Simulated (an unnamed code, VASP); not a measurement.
# AlAs in two plane-wave programs, part 2 of 2

One calculation is typed for both programs; each brings its own data sets and cutoff. How far apart do they land? The cell is taken from a series of VASP runs on this material, whose earlier steps may have relaxed, scaled or displaced it; both programs get it as it stands.

VASP 6.6.1 and the unnamed code.

So far. Step 2 (VASP: single point, PBEsol): The run ends at a pressure of 0.81 GPa. Step 3 (unnamed code: single point, PBEsol): The run ends at a pressure of 0.54 GPa.

### Step 6. VASP: single point, PBEsol, spin-orbit coupling

Level of this step: PBEsol, spin-orbit coupling; plane waves and PAW (Al, As) (VASP).

With cell and atoms fixed, the geometry can't cause a difference; cores, projectors, grids and the points listed under the comparison can.

File INCAR:

```
SYSTEM = AlAs
PREC = Accurate
ENCUT = 400
EDIFF = 1E-08
NELM = 100
ISMEAR = 0
SIGMA = 0.02
LREAL = .FALSE.
ALGO = Normal
GGA = PS
LNONCOLLINEAR = .TRUE.
MAGMOM = 0 0 0 0 0 0
NBANDS = 20
GGA_COMPAT = .FALSE.
LASPH = .TRUE.
LSORBIT = .TRUE.
LORBIT = 11
LWAVE = .FALSE.
LCHARG = .FALSE.
KPAR = 4
```

File POSCAR:

```
AlAs
1.0
    0.0000000000      2.8304000000      2.8304000000
    2.8304000000      0.0000000000      2.8304000000
    2.8304000000      2.8304000000      0.0000000000
Al As
1 1
Direct
    0.0000000000      0.0000000000      0.0000000000
    0.2500000000      0.2500000000      0.2500000000
```

File KPOINTS:

```
Automatic mesh
0
Gamma
8 8 8
0 0 0
```

File KPOINTS_OPT:

```
points round the band edges
26
Reciprocal
  0.0000000000   0.0000000000   0.0000000000 1
  0.5000000000   0.5000000000   0.0000000000 1
  0.0000000000  -0.0036037772  -0.0036037772 1
  0.0000000000   0.0036037772   0.0036037772 1
 -0.0036037772   0.0000000000  -0.0036037772 1
  0.0036037772   0.0000000000   0.0036037772 1
 -0.0036037772  -0.0036037772   0.0000000000 1
  0.0036037772   0.0036037772   0.0000000000 1
  0.0000000000  -0.0135141645  -0.0135141645 1
  0.0000000000   0.0135141645   0.0135141645 1
 -0.0135141645   0.0000000000  -0.0135141645 1
  0.0135141645   0.0000000000   0.0135141645 1
 -0.0135141645  -0.0135141645   0.0000000000 1
  0.0135141645   0.0135141645   0.0000000000 1
  0.5000000000   0.4963962228  -0.0036037772 1
  0.5000000000   0.5036037772   0.0036037772 1
  0.4963962228   0.5000000000  -0.0036037772 1
  0.5036037772   0.5000000000   0.0036037772 1
  0.4963962228   0.4963962228   0.0000000000 1
  0.5036037772   0.5036037772   0.0000000000 1
  0.5000000000   0.4864858355  -0.0135141645 1
  0.5000000000   0.5135141645   0.0135141645 1
  0.4864858355   0.5000000000  -0.0135141645 1
  0.5135141645   0.5000000000   0.0135141645 1
  0.4864858355   0.4864858355   0.0000000000 1
  0.5135141645   0.5135141645   0.0000000000 1
```

Potentials, in the order of the species: Al and As (PBE family, release 64).

Run with:

```sh
$ mpirun -np 4 vasp_ncl
```

Numbers of over 12 decimals in the logs are rounded to 6 here.

Output:

```text
[banner, memory and clock lines left out]
running    4 mpi-ranks, on    1 nodes
[...]
[... a notice as in an earlier step ...]

 LDA part: xc-table for (Slater+PW92), standard interpolation
 POSCAR, INCAR and KPOINTS ok, starting setup
[...]
entering main loop
       N       E                     dE             d eps       ncg     rms          rms(c)
DAV:   1     0.148043886026E+02    0.14804E+02   -0.22859E+03  1720   0.502E+02
DAV:   2    -0.893344759268E+01   -0.23738E+02   -0.21742E+02  2252   0.983E+01
DAV:   3    -0.103292928952E+02   -0.13958E+01   -0.13853E+01  2220   0.225E+01
DAV:   4    -0.103429736757E+02   -0.13681E-01   -0.13678E-01  2020   0.268E+00
[...]
DAV:  13    -0.100742818146E+02    0.80946E-07   -0.63633E-07  1972   0.430E-03    0.115E-03
DAV:  14    -0.100742818253E+02   -0.10608E-07   -0.19358E-08  2032   0.899E-04    0.103E-03
DAV:  15    -0.100742818330E+02   -0.77334E-08   -0.13191E-09   980   0.239E-04
   1 F= -.10074282E+02 E0= -.10074282E+02  d E =-.935793E-29  mag=    -0.0000    -0.0000     0.0000
 Start KPOINTS_OPT (optional k-point list driver)
k-point batch [1-26\26]
       N       E                     dE             ncg
DAV:   1     0.663713110526E+03   -0.24967E+04     1040
DAV:   2     0.343380825148E+02   -0.62938E+03     1360
DAV:   3     0.291145080147E+00   -0.34047E+02     1464
DAV:   4    -0.241581287583E-01   -0.31530E+00     1304
[...]
DAV:   8    -0.305245586333E-01   -0.28333E-06     1276
DAV:   9    -0.305245729771E-01   -0.14344E-07     1212
DAV:  10    -0.305245738115E-01   -0.83439E-09     1004
```

From OUTCAR (step 6):

```text
  Total        0.2280491      0.2280491      0.2280491      0.0000000      0.0000000      0.0000000
  in kB        8.0568526      8.0568526      8.0568526      0.0000000      0.0000000      0.0000000
  external PRESSURE =       8.0568526 kB  Pullay stress =       0.0000000 kB

 POSITION                                       TOTAL-FORCE (eV/Angst)
 -----------------------------------------------------------------------------------
      0.00000      0.00000      0.00000        -0.000000     -0.000000     -0.000000
      1.41520      1.41520      1.41520         0.000000      0.000000      0.000000
 -----------------------------------------------------------------------------------
    total drift:                                0.000000      0.000000      0.000000

  FREE ENERGIE OF THE ION-ELECTRON SYSTEM (eV)
  ---------------------------------------------------
  free  energy   TOTEN  =       -10.0742818330 eV

  energy  without entropy=      -10.0742818330  energy(sigma->0) =      -10.07428183

 magnetization (x)
# of ion       s       p       d       tot
------------------------------------------
    1       -0.000  -0.000   0.000  -0.000
    2       -0.000   0.000  -0.000  -0.000
--------------------------------------------------
tot         -0.000  -0.000  -0.000  -0.000

 magnetization (y)
# of ion       s       p       d       tot
------------------------------------------
    1        0.000   0.000   0.000   0.000
    2       -0.000   0.000  -0.000  -0.000
--------------------------------------------------
tot          0.000   0.000  -0.000   0.000

 magnetization (z)
# of ion       s       p       d       tot
------------------------------------------
    1       -0.000  -0.000   0.000  -0.000
    2        0.000  -0.000  -0.000  -0.000
--------------------------------------------------
tot         -0.000  -0.000  -0.000  -0.000

[... 1 part as in an earlier step ...]

[... 2 further parts left out ...]
[key lines of the parts left out:]
E-fermi :   4.0503
```

The run ends at a pressure of 0.81 GPa.

### Step 7. The unnamed code: single point, PBEsol, spin-orbit coupling

The same cell, functional, mesh and smearing now go to the unnamed code, which takes its cutoff from its data sets.

The cell is taken from a series of VASP runs on this material, whose earlier steps may have relaxed, scaled or displaced it; both programs get it as it stands.

File input.yaml:

```yaml
crystal:
  lattice:
    - [0.0, 2.8304, 2.8304]
    - [2.8304, 0.0, 2.8304]
    - [2.8304, 2.8304, 0.0]
  atoms:
    - { symbol: Al, position: [0.0, 0.0, 0.0] }
    - { symbol: As, position: [0.25, 0.25, 0.25] }
hamiltonian:
  xc: pbesol
  pseudopotentials: { kind: paw_fr }
magnetization:
  noncollinear: true
  spin_orbit: true
kpoints:
  mp_grid: { grid: [8, 8, 8] }
scf:
  occupations: { method: gaussian, width: 0.02 }
  n_extra_bands: 8
output:
  forces: true
  stress: true
  eigenvalues: true
```

Run with:

```sh
$ dft run input.yaml --threads 2 --pin off --max-ram 4608MiB --backend cpu --events-out ev --progress --plain --runs-dir out
```

Output:

```text
[...]
non-collinear run that drives no moment, with spin-orbit: no starting moment large enough to seed its density (crystal.atoms[].spin), no starting occupations that ask for one, no magnetisation constraint and no magnetic field, so the semilocal B_xc is pinned to zero
Crystal: 2 atoms, lattice volume = 45.350 Å³
[...]
k-point 0: bands = [... 14 lower, 6.3716, 6.3716, 6.3716, 6.3716, 8.2365, 8.2365, 10.5253, 10.5253, ... 4 higher]
  k-point 1: bands = [... 14 lower, 6.0210, 6.0210, 6.2069, 6.2071, 9.0037, 9.0037, 10.8120, 10.8120, ... 4 higher]
  k-point 2: bands = [... 14 lower, 5.7024, 5.7024, 5.8844, 5.8847, 8.8307, 8.8307, 11.1466, 11.1466, ... 4 higher]
  k-point 28: bands = [... 14 lower, 2.9951, 3.1225, 3.4273, 3.4320, 10.5045, 10.5061, 11.8410, 11.9180, ... 4 higher]
[key lines of the parts left out:]
SCF converged after 7 iterations
Magnetization: |M| = 0.0000 μB,  M = (+0.0000, +0.0000, +0.0000) μB
Free energy (F): -5338.563724 eV
Fermi energy:    6.987481 eV
P = ⅓ Tr σ = 0.5357 GPa (5.357 kbar)
```

The job ended after 7.3 s (2 threads of Arm Neoverse N1, shared host; peak memory 0.42 GiB; 14 s of CPU time).

The run ends at a pressure of 0.54 GPa.

### Step 8. Differences

What differs besides the data sets and the points named for the pairs above, as far as they apply: spin-orbit coupling enters by fully relativistic files in the unnamed code and inside the spheres in VASP; the data sets hold 18 valence electrons in the unnamed code (fully relativistic PAW (standard-fr) files) and 8 in VASP. Total energies have different zeros and are not compared.

Both answers:

| quantity | unnamed code | VASP | difference |
| --- | --- | --- | --- |
| pressure (GPa) | 0.54 | 0.81 | -0.27 |
| gap on the k mesh (eV) | 1.232 | 1.222 | +0.010 |

A gap on the mesh is an upper bound, since the band edges may lie between its points.

### Step 9. The unnamed code: band structure, PBEsol

The same path points are solved in both programs, so levels can be compared one by one. The cell compared in this pair holds 44.67 Å³, against 45.35 Å³ for the pair before.

The cell is taken from a series of VASP runs on this material, whose earlier steps may have relaxed, scaled or displaced it; both programs get it as it stands.

File input.yaml:

```yaml
crystal:
  lattice:
    - [0.0, 2.816248, 2.816248]
    - [2.816248, 0.0, 2.816248]
    - [2.816248, 2.816248, 0.0]
  atoms:
    - { symbol: Al, position: [0.0, 0.0, 0.0] }
    - { symbol: As, position: [0.25, 0.25, 0.25] }
hamiltonian:
  xc: pbesol
  pseudopotentials: { kind: paw }
kpoints:
  mp_grid: { grid: [8, 8, 8] }
  band_path:
    path:
      - [0.0, 0.0, 0.0]
      - [0.16667, 0.0, 0.16667]
      - [0.33333, 0.0, 0.33333]
      - [0.5, 0.0, 0.5]
      - [0.5, 0.08333, 0.58333]
      - [0.5, 0.18333, 0.68333]
      - [0.5, 0.25, 0.75]
      - [0.45, 0.3, 0.75]
      - [0.40833, 0.34167, 0.75]
      - [0.35, 0.35, 0.7]
      - [0.225, 0.225, 0.45]
      - [0.075, 0.075, 0.15]
      - [0.03333, 0.03333, 0.03333]
      - [0.23333, 0.23333, 0.23333]
      - [0.4, 0.4, 0.4]
      - [0.51667, 0.46667, 0.51667]
      - [0.55833, 0.38333, 0.55833]
      - [0.60833, 0.28333, 0.60833]
      - [0.60833, 0.25, 0.64167]
      - [0.55833, 0.25, 0.69167]
      - [0.51667, 0.25, 0.73333]
      - [0.5, 0.3, 0.7]
      - [0.5, 0.38333, 0.61667]
      - [0.5, 0.48333, 0.51667]
      - [0.475, 0.475, 0.55]
      - [0.425, 0.425, 0.65]
      - [0.38333, 0.38333, 0.73333]
      - [0.59167, 0.18333, 0.59167]
      - [0.55, 0.1, 0.55]
      - [0.5, 0.0, 0.5]
    npoints: 1
scf:
  occupations: { method: gaussian, width: 0.02 }
  n_extra_bands: 7
output:
  forces: true
  stress: true
  eigenvalues: true
```

Output:

```text
[...]
Crystal: 2 atoms, lattice volume = 44.673 Å³
Basis set: ecut = 420 eV, 893 PW (Γ), exchange–correlation on 54×54×54 points (8 copies of the dense FFT grid, shifted against one another)
Bands: 16, of which v1, the nominal top of the filled ones, is band 9 counted from 1 (8 counted from 0)
Symmetry: 24 space group operations
[...]
k-points: 29 of 512 (time reversal used)
[...]
k-point 0: bands = [... 5 lower, -5.5342, 6.4385, 6.4385, 6.4385, 8.5182, 10.7387, 10.7387, 10.7387, ... 3 higher]
  k-point 1: bands = [... 5 lower, -5.3782, 4.9939, 6.2753, 6.2753, 9.2602, 11.0244, 11.0244, 11.1460, ... 3 higher]
  k-point 2: bands = [... 5 lower, -4.9444, 3.0067, 5.9541, 5.9541, 9.0594, 11.3566, 11.3566, 12.9040, ... 3 higher]
  k-point 28: bands = [... 5 lower, -3.4823, 1.3191, 3.1744, 3.5394, 10.6804, 12.1401, 12.1452, 12.4406, ... 3 higher]
[key lines of the parts left out:]
SCF converged after 6 iterations
Free energy (F): -5338.436854 eV
Fermi energy:    7.090877 eV
P = ⅓ Tr σ = 1.6958 GPa (16.958 kbar)
```

Elapsed: 3.2 s, on 2 threads; peak memory 0.3 GiB.

### Step 10. VASP: band structure, PBEsol

The same cell, functional, mesh and smearing now go to VASP, with its own data sets and cutoff.

File INCAR:

```
SYSTEM = AlAs
PREC = Accurate
ENCUT = 400
EDIFF = 1E-06
NELM = 100
ISMEAR = 0
SIGMA = 0.02
LREAL = .FALSE.
ALGO = Normal
GGA = PS
NBANDS = 16
LORBIT = 11
LWAVE = .FALSE.
LCHARG = .FALSE.
KPAR = 4
ISIF = 2
```

File POSCAR:

```
AlAs
1.0
    0.0000000000      2.8162480000      2.8162480000
    2.8162480000      0.0000000000      2.8162480000
    2.8162480000      2.8162480000      0.0000000000
Al As
1 1
Direct
    0.0000000000      0.0000000000      0.0000000000
    0.2500000000      0.2500000000      0.2500000000
```

KPOINTS is that of step 6.

File KPOINTS_OPT:

```
Line mode
16
Line-mode
Reciprocal
  0.00000000   0.00000000   0.00000000 GAMMA
  0.50000000   0.00000000   0.50000000 X

  0.50000000   0.00000000   0.50000000 X
  0.50000000   0.25000000   0.75000000 W

  0.50000000   0.25000000   0.75000000 W
  0.37500000   0.37500000   0.75000000 K

  0.37500000   0.37500000   0.75000000 K
  0.00000000   0.00000000   0.00000000 GAMMA

  0.00000000   0.00000000   0.00000000 GAMMA
  0.50000000   0.50000000   0.50000000 L

  0.50000000   0.50000000   0.50000000 L
  0.62500000   0.25000000   0.62500000 U

  0.62500000   0.25000000   0.62500000 U
  0.50000000   0.25000000   0.75000000 W

  0.50000000   0.25000000   0.75000000 W
  0.50000000   0.50000000   0.50000000 L

  0.50000000   0.50000000   0.50000000 L
  0.37500000   0.37500000   0.75000000 K

  0.62500000   0.25000000   0.62500000 U
  0.50000000   0.00000000   0.50000000 X
```

Run with:

```sh
$ mpirun -np 4 vasp_std
```

Output:

```text
[... set-up lines as in an earlier step ...]
 entering main loop
       N       E                     dE             d eps       ncg     rms          rms(c)
DAV:   1     0.108657992997E+02    0.10866E+02   -0.23742E+03   928   0.296E+02
DAV:   2    -0.955042275270E+01   -0.20416E+02   -0.19568E+02  1264   0.697E+01
DAV:   3    -0.103237433036E+02   -0.77332E+00   -0.77234E+00  1176   0.120E+01
DAV:   4    -0.103291102991E+02   -0.53670E-02   -0.53668E-02  1224   0.118E+00
[...]
DAV:  10    -0.100559616520E+02   -0.32336E-04   -0.35392E-05  1264   0.220E-02    0.184E-02
DAV:  11    -0.100559726857E+02   -0.11034E-04   -0.16905E-05  1112   0.151E-02    0.786E-03
DAV:  12    -0.100559722763E+02    0.40943E-06   -0.81999E-07  1000   0.370E-03
   1 F= -.10055972E+02 E0= -.10055972E+02  d E =-.685731E-28
 Start KPOINTS_OPT (optional k-point list driver)
k-point batch [1-29\160]
       N       E                     dE             ncg
DAV:   1     0.461565807434E+03   -0.50812E+04      928
DAV:   2    -0.127924134163E+03   -0.58949E+03     1240
DAV:   3    -0.150077895855E+03   -0.22154E+02     1280
DAV:   4    -0.150239252308E+03   -0.16136E+00     1184
DAV:   5    -0.150242326812E+03   -0.30745E-02     1288
DAV:   6    -0.150242406148E+03   -0.79336E-04     1184
DAV:   7    -0.150242408238E+03   -0.20899E-05     1160
DAV:   8    -0.150242408346E+03   -0.10763E-06      992
[...]
k-point batch [146-160\160]
       N       E                     dE             ncg
DAV:   1     0.356660379079E+04   -0.37434E+04      480
DAV:   2     0.328191315633E+04   -0.28469E+03      648
DAV:   3     0.327221171163E+04   -0.97014E+01      584
DAV:   4     0.327214272939E+04   -0.68982E-01      624
DAV:   5     0.327214140929E+04   -0.13201E-02      624
DAV:   6     0.327214137592E+04   -0.33378E-04      648
DAV:   7     0.327214137505E+04   -0.86664E-06      552
```

Parts of OUTCAR (step 10):

```text
  Total        0.5540862      0.5540862      0.5540862      0.0000000      0.0000000      0.0000000
  in kB       19.8721677     19.8721677     19.8721677      0.0000000      0.0000000      0.0000000
  external PRESSURE =      19.8721677 kB  Pullay stress =       0.0000000 kB

 POSITION                                       TOTAL-FORCE (eV/Angst)
 -----------------------------------------------------------------------------------
      0.00000      0.00000      0.00000        -0.000000     -0.000000     -0.000000
      1.40812      1.40812      1.40812         0.000000      0.000000      0.000000
 -----------------------------------------------------------------------------------
    total drift:                                0.000000      0.000000      0.000000

  FREE ENERGIE OF THE ION-ELECTRON SYSTEM (eV)
  ---------------------------------------------------
  free  energy   TOTEN  =       -10.0559722763 eV

  energy  without entropy=      -10.0559722763  energy(sigma->0) =      -10.05597228

[... 3 further parts left out ...]
[key lines of the parts left out:]
E-fermi :   4.0796
```

The run ends at a pressure of 1.99 GPa.

### Step 11. Differences

Both answers:

| quantity | unnamed code | VASP | difference |
| --- | --- | --- | --- |
| pressure (GPa) | 1.70 | 1.99 | -0.29 |
| gap over the path points (eV) | 1.305 | 1.292 | +0.013 |

Levels at points of the path, from each program's valence-band top (eV; 3 filled, then empty):

| k (reciprocal lattice) | unnamed code | VASP |
| --- | --- | --- |
| 0.000 0.000 0.000 | 0.00 0.00 0.00 2.08 4.30 4.30 | 0.00 0.00 0.00 2.10 4.29 4.29 |
| 0.167 0.000 0.167 | -2.02 -0.80 -0.80 3.26 3.97 5.65 | -2.02 -0.80 -0.80 3.24 3.98 5.64 |
| 0.333 0.000 0.333 | -4.32 -1.82 -1.82 1.90 2.93 8.22 | -4.33 -1.83 -1.83 1.89 2.92 8.22 |
| 0.500 0.000 0.500 | -5.48 -2.21 -2.21 1.30 2.23 10.38 | -5.50 -2.22 -2.22 1.29 2.22 10.40 |
| 0.500 0.083 0.583 | -5.41 -2.49 -2.42 1.83 2.77 9.15 | -5.42 -2.50 -2.43 1.82 2.76 9.15 |
| 0.500 0.183 0.683 | -5.20 -3.10 -2.81 3.38 4.42 6.74 | -5.21 -3.11 -2.82 3.37 4.41 6.74 |
| 0.500 0.250 0.750 | -5.12 -3.26 -2.90 4.24 5.70 5.71 | -5.13 -3.28 -2.91 4.24 5.70 5.70 |
| 0.450 0.300 0.750 | -5.16 -3.38 -2.53 3.38 5.12 6.44 | -5.17 -3.39 -2.54 3.38 5.12 6.44 |
| 0.408 0.342 0.750 | -5.20 -3.48 -2.02 2.44 4.98 7.43 | -5.21 -3.49 -2.03 2.43 4.97 7.43 |
| 0.350 0.350 0.700 | -5.14 -3.62 -1.68 2.36 5.83 7.67 | -5.16 -3.63 -1.68 2.35 5.82 7.67 |

Among the levels compared at these points, filled levels agree within 14 meV and empty ones within 18 meV.

### Step 12. Other set-ups

Further runs change the set-up of one program: the unnamed code's method, potentials or start, or VASP's data sets, cutoff or form of LDA. The table gives the unnamed code less VASP for each quantity, since a change that brings one quantity closer may part another.

| run | pressure (GPa) | gap over the path points (eV) |
| --- | --- | --- |
| as above | -0.29 | 0.013 |
| unnamed code's all-electron LAPW method | -0.32 | 0.012 |

The further unnamed-code run took 16 s on 2 threads of Arm Neoverse N1, shared host.

### Step 13. What came out

| Property | Result |
| --- | --- |
| difference in gap on the k mesh (single point, PBEsol) | 0.012 eV |
| difference in gap on the k mesh (single point, PBEsol, spin-orbit coupling) | 0.010 eV |
| difference in gap over the path points (band structure, PBEsol) | 0.013 eV |

The difference in gap over the path points is 0.013 eV (band structure, PBEsol), within the 0.08 eV picked in this series as the mark of a large difference. For single point, PBEsol, no further run moves any of the tabulated differences by more than a quarter of its size. For band structure, PBEsol, no further run moves any of the tabulated differences by more than a quarter of its size. 4 further runs of this series are not shown here. How closely two codes agree says nothing of how well the functional describes the real material.

[Lines on the potential files, build, host, timing and source positions are cut from VASP's logs without a mark.]

[Logs are printed without paths, hosts, clocks, repeated set-up lines and the standing remarks that a program may print on its own settings, such as how far it seeks lower states.]

[Hosts, paths, dates, database ids (printed as entryN), source tags and the programs' standing remarks are cut or masked in the printed files.]
